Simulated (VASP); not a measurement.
# Mo3Pt (Pm-3m) in VASP: notebook

The runs below take Mo3Pt through single point, with LDA, r2SCAN.

All numbers are computed with VASP 6.6.1; they aren't measurements. Logs are shortened: lines on timing, memory, paths and dates and some standing lists are left out, and cuts for length are marked.

### 1 The cell of the first run

It takes space group Pm-3m (No. 221, cubic). Conventional cell: a = 3.974 Å, b = 3.974 Å, c = 3.974 Å, α = 90.00°, β = 90.00°, γ = 90.00°. Pt (site symmetry m-3m) has 12 Mo at 2.81 Å within 3.7 Å. Within 3.7 Å of Mo (site symmetry 4/mmm) lie 4 Pt at 2.81 Å and 8 Mo at 2.81 Å.

### 2 Single point, LDA

Input file INCAR:

```
SYSTEM = Mo3Pt
PREC     = Accurate       ! precision mode
ENCUT    = 500            ! plane-wave cutoff, eV
EDIFF    = 1E-6           ! SCF threshold, eV
ISMEAR   = -1             ! smearing method
SIGMA    = 0.05           ! smearing width, eV
LREAL    = .False.        ! projectors in reciprocal space
LASPH    = .True.         ! aspherical terms in the spheres
NELM     = 120            ! most SCF steps
ALGO     = Normal         ! electronic algorithm
ISIF     = 2              ! what is computed and relaxed
LWAVE    = .False.        ! write WAVECAR
LCHARG   = .False.        ! write CHGCAR
GGA      = CA             ! functional
NBANDS   = 34             ! bands
GGA_COMPAT= .False.
```

Input file KPOINTS:

```
regular mesh
0
Gamma
  7 7 7
  0 0 0
```

Input file POSCAR:

```
Mo3Pt
1.0
    3.9739840000      0.0000000000      0.0000000000
    0.0000000000      3.9739840000      0.0000000000
    0.0000000000      0.0000000000      3.9739840000
Pt Mo
1 3
Direct
    0.0000000000      0.0000000000      0.0000000000
    0.5000000000      0.5000000000      0.0000000000
    0.5000000000      0.0000000000      0.5000000000
    0.0000000000      0.5000000000      0.5000000000
```

Potentials or basis: VASP PAW LDA potentials, release 64 (Pt, Mo_sv).

Run with:

```console
$ cat potpaw_LDA.64/Pt/POTCAR potpaw_LDA.64/Mo_sv/POTCAR > POTCAR
$ mpirun -np 1 vasp_std > vasp.out
```

OUTCAR:

```text
SYSTEM = Mo3Pt
   PREC = Accurate
   ENCUT = 500
   EDIFF = 1E-6
   ISMEAR = -1
   LREAL = .False.
   LASPH = .True.
   NELM = 120
   ISIF = 2
   GGA = CA

 ion  position               nearest neighbor table
   1  0.000  0.000  0.000-   2 2.81   3 2.81   4 2.81   3 2.81   4 2.81   2 2.81   4 2.81   4 2.81
                             2 2.81   3 2.81   3 2.81   2 2.81
   2  0.500  0.500  0.000-   1 2.81   3 2.81   4 2.81   3 2.81   4 2.81   1 2.81   3 2.81   3 2.81
                             1 2.81   4 2.81   4 2.81   1 2.81
   3  0.500  0.000  0.500-   1 2.81   2 2.81   4 2.81   1 2.81   2 2.81   2 2.81   4 2.81   2 2.81
                             1 2.81   4 2.81   1 2.81   4 2.81
   4  0.000  0.500  0.500-   1 2.81   2 2.81   3 2.81   1 2.81   2 2.81   1 2.81   3 2.81   1 2.81
                             2 2.81   3 2.81   2 2.81   3 2.81

  LATTYP: Found a simple cubic cell.
 ALAT       =     3.9739840000

  Lattice vectors:

 A1 = (   3.9739840000,   0.0000000000,   0.0000000000)
 A2 = (   0.0000000000,   3.9739840000,   0.0000000000)
 A3 = (   0.0000000000,   0.0000000000,   3.9739840000)

Analysis of symmetry for initial positions (statically):
=====================================================================
 Subroutine PRICEL returns:
 Original cell was already a primitive cell.

 Routine SETGRP: Setting up the symmetry group for a
 simple cubic supercell.

 Subroutine GETGRP returns: Found 48 space group operations
 (whereof 48 operations were pure point group operations)
 out of a pool of 48 trial point group operations.

The static configuration has the point symmetry O_h .

Analysis of symmetry for dynamics (positions and initial velocities):
=====================================================================
 Subroutine PRICEL returns:
 Original cell was already a primitive cell.

 Routine SETGRP: Setting up the symmetry group for a
 simple cubic supercell.

 Subroutine GETGRP returns: Found 48 space group operations
 (whereof 48 operations were pure point group operations)
 out of a pool of 48 trial point group operations.

The dynamic configuration has the point symmetry O_h .

 Subroutine INISYM returns: Found 48 space group operations
 (whereof 48 operations are pure point group operations),
 and found     1 'primitive' translations

----------------------------------------------------------------------------------------

                                     Primitive cell

  volume of cell :      62.7593

  direct lattice vectors                    reciprocal lattice vectors
     3.973984000  0.000000000  0.000000000     0.251636645  0.000000000  0.000000000
     0.000000000  3.973984000  0.000000000     0.000000000  0.251636645  0.000000000
     0.000000000  0.000000000  3.973984000     0.000000000  0.000000000  0.251636645

  length of vectors
     3.973984000  3.973984000  3.973984000     0.251636645  0.251636645  0.251636645

  position of ions in fractional coordinates (direct lattice)
     0.000000000  0.000000000  0.000000000
     0.500000000  0.500000000  0.000000000
     0.500000000  0.000000000  0.500000000
     0.000000000  0.500000000  0.500000000

  ion indices of the primitive-cell ions
   primitive index   ion index
                 1           1
                 2           2
                 3           3
                 4           4

----------------------------------------------------------------------------------------

 KPOINTS: regular mesh

Automatic generation of k-mesh.
 Grid dimensions read from file:
 generate k-points for:    7    7    7

 Generating k-lattice:

  Cartesian coordinates                     Fractional coordinates (reciprocal lattice)
     0.035948092  0.000000000  0.000000000     0.142857143  0.000000000  0.000000000
     0.000000000  0.035948092  0.000000000     0.000000000  0.142857143  0.000000000
     0.000000000  0.000000000  0.035948092     0.000000000  0.000000000  0.142857143

  Length of vectors
     0.035948092  0.035948092  0.035948092

  Shift w.r.t. Gamma in fractional coordinates (k-lattice)
     0.000000000  0.000000000  0.000000000

 Subroutine IBZKPT returns following result:
 ===========================================

 Found     20 irreducible k-points:

 Following reciprocal coordinates:
            Coordinates               Weight
  0.000000  0.000000  0.000000      1.000000
  0.142857  0.000000  0.000000      6.000000
  0.285714  0.000000  0.000000      6.000000
  0.428571  0.000000  0.000000      6.000000
  0.142857  0.142857  0.000000     12.000000
  0.285714  0.142857  0.000000     24.000000
[... 12 lines left out ...]
  0.428571  0.428571  0.285714     24.000000
  0.428571  0.428571  0.428571      8.000000
   k-points           NKPTS =     20   k-points in BZ     NKDIM =     20   number of bands    NBANDS=     34
   number of dos      NEDOS =    301   number of ions     NIONS =      4
   total plane-waves  NPLWV =  27000
   dimension x,y,z NGX =    30 NGY =   30 NGZ =   30
   dimension x,y,z NGXF=    60 NGYF=   60 NGZF=   60
   ions per type =               1   3
   NGX,Y,Z   is equivalent  to a cutoff of  12.55, 12.55, 12.55 a.u.
   NGXF,Y,Z  is equivalent  to a cutoff of  25.10, 25.10, 25.10 a.u.
 SYSTEM =  Mo3Pt
   PREC   = accura    normal or accurate (medium, high low for compatibility)
   ISTART =      0    job   : 0-new  1-cont  2-samecut
   ICHARG =      2    charge: 1-file 2-atom 10-const
   ISPIN  =      1    spin polarized calculation?
   LNONCOLLINEAR =      F non collinear calculations
   LSORBIT =      F    spin-orbit coupling
   LASPH  =      T    aspherical Exc in radial PAW
   ENCUT  =  500.0 eV  36.75 Ry    6.06 a.u.   7.25  7.25  7.25*2*pi/ulx,y,z
   NELM   =    120;   NELMIN=  2; NELMDL= -5     # of ELM steps
   EDIFF  = 0.1E-05   stopping-criterion for ELM
   LREAL  =      F    real-space projection
   EDIFFG = 0.1E-04   stopping-criterion for IOM
   NSW    =      0    number of steps for IOM
   IBRION =     -1    ionic relax: 0-MD 1-quasi-New 2-CG
   NFREE  =      0    steps in history (QN), initial steepest desc. (CG)
   ISIF   =      2    stress and relaxation
   ISYM   =      2    0-nonsym 1-usesym 2-fastsym
   POTIM  = 0.5000    time-step for ionic-motion
   TEBEG  =    0.0;   TEEND  =   0.0 temperature during run
   PSTRESS=    0.0 pullay stress
   NELECT =      52.0000    total number of electrons
   NUPDOWN=      -1.0000    fix difference up-down
   EMIN   =  10.00;   EMAX   =-10.00  energy-range for DOS
   EFERMI =   0.00;   METHOD = LEGACY
   ISMEAR =    -1;   SIGMA  =   0.05  broadening in eV -4-tet -1-fermi 0-gaus
   EFERMI_NEDOS =   21; number of points for ismear=-14 and -15
   IALGO  =     38    algorithm
   IMIX   =      4    mixing-type and parameters
     AMIX     =   0.40;   BMIX     =  1.00
     AMIX_MAG =   1.60;   BMIX_MAG =  1.00
  volume/ion in A,a.u.               =      15.69       105.88
  Fermi-wavevector in a.u.,A,eV,Ry     =   1.537623  2.905686 32.168038  2.364284
  Thomas-Fermi vector in A             =   2.644106
   LORBIT       =      0    0 simple, 1 ext, 2 COOP (PROOUT), +10 PAW based schemes
   GGA     = CA    functional components
   LHFCALC =     F    Hartree Fock is set to
   AEXX    =    0.0000 exact exchange contribution
   IVDW    =     0    specifies the selected vdW correction
   LEPSILON=     F    determine dielectric tensor
   LRPA    =     F    only Hartree local field effects (RPA)
 non-spin polarized calculation
  energy-cutoff  :      500.00
  volume of cell :       62.76
 maximum number of plane-waves:      1604
 NGX is ok and might be reduce to    30
   NGX = 15   NGY = 15   NGZ = 15

 number of electron      52.0000019 magnetization

 Free energy of the ion-electron system (eV)
  ---------------------------------------------------
  ext. energy  EPLUGINS =         0.00000000
  ---------------------------------------------------
  free energy    TOTEN  =       -44.20367520 eV

  energy without entropy =      -44.16381895  energy(sigma->0) =      -44.18374708

 E-fermi :  11.6967     XC(G=0): -13.5495

 val. band max:       11.6878315653   @ k =   0.4286   0.0000   0.0000
 cond. band min:      11.7515690408   @ k =   0.4286   0.2857   0.2857
 fundamental gap:      0.0637374756
 Fermi energy:        11.6967417385

 k-point     1 :       0.0000    0.0000    0.0000
  band No.  band energies     occupation
      1     -48.7982      2.00000
      2     -48.5507      2.00000
      3     -48.5507      2.00000
      4     -23.4059      2.00000
      5     -23.4059      2.00000
      6     -23.4059      2.00000
[... 26 lines left out ...]
     33      15.6133      0.00000
     34      16.3366      0.00000

 k-point     2 :       0.1429    0.0000    0.0000
  band No.  band energies     occupation
      1     -48.7874      2.00000
      2     -48.5616      2.00000
      3     -48.5506      2.00000
      4     -23.3809      2.00000
      5     -23.3809      2.00000
      6     -23.3673      2.00000
[... 26 lines left out ...]
     33      15.2838      0.00000
     34      16.3379      0.00000

 k-point     3 :       0.2857    0.0000    0.0000
  band No.  band energies     occupation
      1     -48.7579      2.00000
      2     -48.5910      2.00000
      3     -48.5503      2.00000
      4     -23.3159      2.00000
      5     -23.3159      2.00000
      6     -23.2571      2.00000
[... 26 lines left out ...]
     33      14.7633      0.00000
     34      16.3407      0.00000
[... 556 lines left out ...]
 k-point    19 :       0.4286    0.4286    0.2857
  band No.  band energies     occupation
      1     -48.6505      2.00000
      2     -48.6279      2.00000
      3     -48.6178      2.00000
      4     -23.5568      2.00000
      5     -23.3445      2.00000
      6     -23.2629      2.00000
[... 26 lines left out ...]
     33      15.2192      0.00000
     34      15.5820      0.00000

 k-point    20 :       0.4286    0.4286    0.4286
  band No.  band energies     occupation
      1     -48.6400      2.00000
      2     -48.6277      2.00000
      3     -48.6277      2.00000
      4     -23.6458      2.00000
      5     -23.3434      2.00000
      6     -23.3375      2.00000
[... 26 lines left out ...]
     33      15.1356      0.00000
     34      15.7168      0.00000

------------------------ aborting loop because EDIFF is reached ----------------------------------------

  FORCE on cell =-STRESS in cart. coord.  units (eV):
  Direction    XX          YY          ZZ          XY          YZ          ZX
  --------------------------------------------------------------------------------------
  -------------------------------------------------------------------------------------
  Total       -5.3262710     -5.3262710     -5.3262710      0.0000000      0.0000000     -0.0000000
  in kB     -135.9738821   -135.9738821   -135.9738821      0.0000000      0.0000000     -0.0000000
  external PRESSURE =    -135.9738821 kB  Pullay stress =       0.0000000 kB

 VOLUME and BASIS-vectors are now :
 -----------------------------------------------------------------------------
  energy-cutoff  :      500.00
  volume of cell :       62.76
      direct lattice vectors                 reciprocal lattice vectors
     3.973984000  0.000000000  0.000000000     0.251636645  0.000000000  0.000000000
     0.000000000  3.973984000  0.000000000     0.000000000  0.251636645  0.000000000
     0.000000000  0.000000000  3.973984000     0.000000000  0.000000000  0.251636645

 POSITION                                       TOTAL-FORCE (eV/Angst)
 -----------------------------------------------------------------------------------
      0.00000      0.00000      0.00000         0.000000      0.000000      0.000000
      1.98699      1.98699      0.00000         0.000000      0.000000      0.000000
      1.98699      0.00000      1.98699         0.000000      0.000000      0.000000
      0.00000      1.98699      1.98699         0.000000      0.000000      0.000000
 -----------------------------------------------------------------------------------
    total drift:                                0.000000      0.000000     -0.000000

  FREE ENERGIE OF THE ION-ELECTRON SYSTEM (eV)
  ---------------------------------------------------
  free  energy   TOTEN  =       -44.2036752007 eV

  energy  without entropy=      -44.1638189529  energy(sigma->0) =      -44.18374708
```

It took 29 s on 1 thread of AMD EPYC 7R43 (Zen 3), shared host; peak memory 0.13 GiB.

What came out:

```
Free energy            : -44.2037 eV
Pressure               : -13.6 GPa
Band gap on the k mesh : zero (bands 26 and 27 overlap by 3.54 eV)
```

Levels at points of the mesh, in eV from the Fermi level:
```
           k point  band 22  band 23  band 24  band 25  band 26  band 27  band 28  band 29  band 30  band 31
(0.00, 0.00, 0.00)    -1.78     0.27     0.27     2.77     2.77     2.77     3.06     3.06     3.34     3.34
```

Caveat: the cell stands under tension; spin-orbit coupling is left out, which moves the levels of the heavy elements.

### 3 Single point, r2SCAN

POSCAR is that of step 2.

Input file INCAR.step1:

```
ALGO = Normal ; EDIFF = 1E-5
ENCUT = 550 ; GGA = PE
GGA_COMPAT = False ; ISMEAR = -1
LASPH = True ; LCHARG = False
LREAL = False ; LWAVE = True
NBANDS = 34 ; NELM = 120
PREC = Accurate ; SIGMA = 0.05
```

Input file INCAR.step2:

```
ALGO = Normal ; EDIFF = 1E-6
ENCUT = 550 ; GGA_COMPAT = False
ISIF = 2 ; ISMEAR = -1
ISTART = 1 ; LASPH = True
LCHARG = False ; LMIXTAU = True
LREAL = False ; LWAVE = False
METAGGA = R2SCAN ; NBANDS = 34
NELM = 120 ; PREC = Accurate
SIGMA = 0.05
```

Input file KPOINTS:

```
k-points
0
Gamma
  7 7 7
```

Potentials or basis: VASP PAW PBE potentials, release 64 (Pt, Mo_sv).

Run with:

```console
$ cat potpaw_PBE.64/Pt/POTCAR potpaw_PBE.64/Mo_sv/POTCAR > POTCAR
$ cp INCAR.step1 INCAR
$ mpirun -np 1 vasp_std > vasp.out
$ cp INCAR.step2 INCAR
$ mpirun -np 1 vasp_std > vasp.out
```

Wall time 2 min (1 thread of AMD EPYC 7R43 (Zen 3), shared host); peak memory 0.16 GiB.

The run converged. Its results:

```
Free energy            : -130.0403 eV
Pressure               : -4.3 GPa
Band gap on the k mesh : zero (bands 26 and 27 overlap by 3.74 eV)
```

Levels at points of the mesh, in eV from the Fermi level:
```csv
k point,band 23,band 24,band 25,band 26,band 27,band 28
"(0.00, 0.00, 0.00)",0.31,0.31,2.91,2.91,2.91,3.34
```

Caveat: the cell stands under tension; the PAW data sets were made with another functional, which shifts forces and pressure a little; spin-orbit coupling is left out, which moves the levels of the heavy elements.

The gap in the log of VASP goes by the Fermi energy; the results here count the filled bands.